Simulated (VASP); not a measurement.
# Na, self-consistent run: which settings are enough?

Na, P1 (no. 1), 24 atoms in the cell. PBEsol; PAW potentials Na_pv (PBE set). VASP 6.6.1.

Wanted: energy within 2 meV/atom; forces within 0.01 eV/Å.

What the run is for: forces in a large cell; Accuracy asked: standard; Cell repeated: 1 × 1 × 3.

POSCAR:
```
Na
1.0
    8.0972300000      0.0000000000      0.0000000000
    0.0000000000      4.5287480000      0.0000000000
    0.0000000000      0.0000000000     26.0469420000
Na
24
Direct
    0.4791200000      0.7625350000      0.2243170000
    0.4779380000      0.7518540000      0.5565310000
    0.4772420000      0.7470500000      0.8885880000
    0.9822700000      0.7686430000      0.2789310000
    0.9781790000      0.7518670000      0.6107120000
    0.9774700000      0.7423990000      0.9436070000
    0.5224960000      0.2600410000      0.1098160000
    0.5239670000      0.2515420000      0.4441240000
    0.5222640000      0.2564190000      0.7777790000
    0.0207360000      0.2475260000      0.0556780000
    0.0211060000      0.2447470000      0.3896330000
    0.0228000000      0.2581580000      0.7220860000
    0.3429940000      0.7486850000      0.0270110000
    0.3453090000      0.7531720000      0.3609180000
    0.3359510000      0.7498860000      0.6927270000
    0.8452280000      0.7461630000      0.1395680000
    0.8444950000      0.7478870000      0.4706430000
    0.8461330000      0.7558720000      0.8071660000
    0.6501880000      0.2536320000      0.3062160000
    0.6569360000      0.2435540000      0.6402550000
    0.6494770000      0.2443310000      0.9719630000
    0.1531090000      0.2356100000      0.1924350000
    0.1491870000      0.2451530000      0.5257520000
    0.1581040000      0.2507840000      0.8601620000
```

The series start from Plane-wave cutoff (eV): 300; Projection operators (LREAL): Auto, ROPT -0.00025; Precision mode (PREC): Normal; Parallel layout: defaults; Electronic algorithm: ALGO=Normal; Data layout and linear algebra: defaults. Each series keeps the choices made before it, and each single choice may use up half of a tolerance.

## Plane-wave cutoff (eV)

| Plane-wave cutoff (eV) | Energy less reference (meV/atom) | Forces, largest deviation (eV/Å) | SCF iterations | Time (s) |
|---|---|---|---|---|
| 230 | 43.1 | 0.019 | 15 | 16 |
| 260 | 3.7 | 0.017 | 15 | 14 |
| 300 | 2.4 | 0.012 | 15 | 13 |
| 340 | 2.1 | 0.011 | 15 | 20 |
| 420 (reference) | 0.0 | 0.000 | 15 | 30 |

Chosen: 420; the next looser run is off by more than half of the tolerance, so convergence isn't shown beyond this value.

## Projection operators (LREAL)

| Projection operators (LREAL) | Energy less reference (meV/atom) | Forces, largest deviation (eV/Å) | SCF iterations | Time (s) |
|---|---|---|---|---|
| Auto, ROPT -0.005 | 0.5 | 0.009 | 15 | 26 |
| Auto, ROPT -0.002 | 0.1 | 0.005 | 15 | 33 |
| Auto, ROPT -0.001 | -0.2 | 0.001 | 15 | 31 |
| Auto, ROPT -0.0005 | -0.5 | 0.002 | 15 | 36 |
| Auto, ROPT -0.00025 | -0.5 | 0.002 | 15 | 30 |
| Auto, ROPT -0.0001 | -0.1 | 0.000 | 15 | 31 |
| False (reference) | 0.0 | 0.000 | 15 | 46 |

Chosen: Auto, ROPT -0.001, the loosest value from which every tighter one stays within half of the tolerance.

## Precision mode (PREC)

| Precision mode (PREC) | Energy less reference (meV/atom) | Forces, largest deviation (eV/Å) | SCF iterations | Time (s) |
|---|---|---|---|---|
| SingleN | -1.3 | 0.082 | 15 | 28 |
| Normal | 0.0 | 0.007 | 15 | 31 |
| Accurate (reference) | 0.0 | 0.000 | 15 | 54 |

Chosen: Accurate; the one before it in the list is off by more than half of the tolerance.

## Parallel layout

| Parallel layout | Energy less reference (meV/atom) | Forces, largest deviation (eV/Å) | SCF iterations | Time (s) |
|---|---|---|---|---|
| defaults | 0.0 | 0.000 | 15 | 54 |
| NCORE=2 | 0.0 | 0.000 | 15 | 52 |
| NCORE=4 | 0.0 | 0.000 | 15 | 48 |
| NCORE=8 | 0.0 | 0.000 | 15 | 49 |
| KPAR=2 | 0.0 | 0.000 | 15 | 64 |
| KPAR=2 NCORE=2 | 0.0 | 0.000 | 15 | 56 |
| KPAR=4 | 0.0 | 0.000 | 15 | 93 |
| KPAR=4 NCORE=2 | 0.0 | 0.000 | 15 | 88 |
| NPAR=2 | 0.0 | 0.000 | 15 | 48 |

Chosen: defaults; no other choice that stays within half of the tolerance saves 30 % of the time.

## Electronic algorithm

| Electronic algorithm | Energy less reference (meV/atom) | Forces, largest deviation (eV/Å) | SCF iterations | Time (s) |
|---|---|---|---|---|
| ALGO=Normal | 0.0 | 0.000 | 15 | 54 |
| ALGO=Fast | 0.0 | 0.000 | 14 | 61 |
| ALGO=VeryFast | 0.0 | 0.000 | 21 | 72 |
| ALGO=All ISEARCH=1 | 0.0 | 0.001 | 21 | 84 |

Chosen: ALGO=Normal.

## Data layout and linear algebra

| Data layout and linear algebra | Energy less reference (meV/atom) | Forces, largest deviation (eV/Å) | SCF iterations | Time (s) |
|---|---|---|---|---|
| defaults | 0.0 | 0.000 | 15 | 54 |
| LPLANE=False | 0.0 | 0.000 | 15 | 62 |
| LSCALAPACK=False | 0.0 | 0.000 | 15 | 67 |
| LSCALU=True | 0.0 | 0.000 | 15 | 67 |

Chosen: defaults.

## All choices together

| Input | Energy less reference (meV/atom) | Forces, largest deviation (eV/Å) | Time (s) |
|---|---|---|---|
| the program's defaults (naive) | 3.0 | 0.011 | 12 |
| chosen settings | -0.2 | 0.000 | 54 |
| reference settings throughout | 0.0 | 0.000 | 80 |

The chosen settings stay within the tolerance of the reference run, but the reference itself isn't shown to be converged in: Plane-wave cutoff (eV).

## The input

INCAR:
```
SYSTEM = Na
GGA      = PS             ! functional
ISMEAR   = 1              ! smearing method
SIGMA    = 0.1            ! smearing width, eV
LWAVE    = .False.        ! write WAVECAR
LCHARG   = .False.        ! write CHGCAR
ISIF     = 2              ! what is computed and relaxed
ISYM     = 0            
PREC     = Accurate       ! precision mode
LASPH    = .True.         ! aspherical terms in the spheres
LREAL    = Auto         
ALGO     = Normal         ! electronic algorithm
EDIFF    = 1E-6           ! SCF threshold, eV
NELM     = 120            ! most SCF steps
GGA_COMPAT= .False.      
ENCUT    = 420            ! plane-wave cutoff, eV
ROPT     = -0.001        
```

KPOINTS:
```
k-points
0
Gamma
  2 4 1
```

Commands:
```
cat potpaw_PBE.64/Na_pv/POTCAR > POTCAR
mpirun -np 8 vasp_std > vasp.out
```

Limits: Only the k mesh 2 × 4 × 1 was run, so its error is untested.

The chosen input took VASP 6.6.1 54 s on 8 cores (Intel Xeon 6975P-C (Granite Rapids)), a shared host.

## An input that fails: Gamma-only program on a mesh of k points

VASP's message: You are using the Gamma-point-only version with more than one k-point or some other non-Gamma k-point.

k mesh: 2 × 4 × 1 becomes 2 × 2 × 2.

Changes against the starting input:
```
- NELM = 120
+ NELM = 90
- vasp_std
+ vasp_gam
(KPOINTS)
-k-points
+Automatic mesh
-  2 4 1
+  2 2 2
+  0 0 0
```
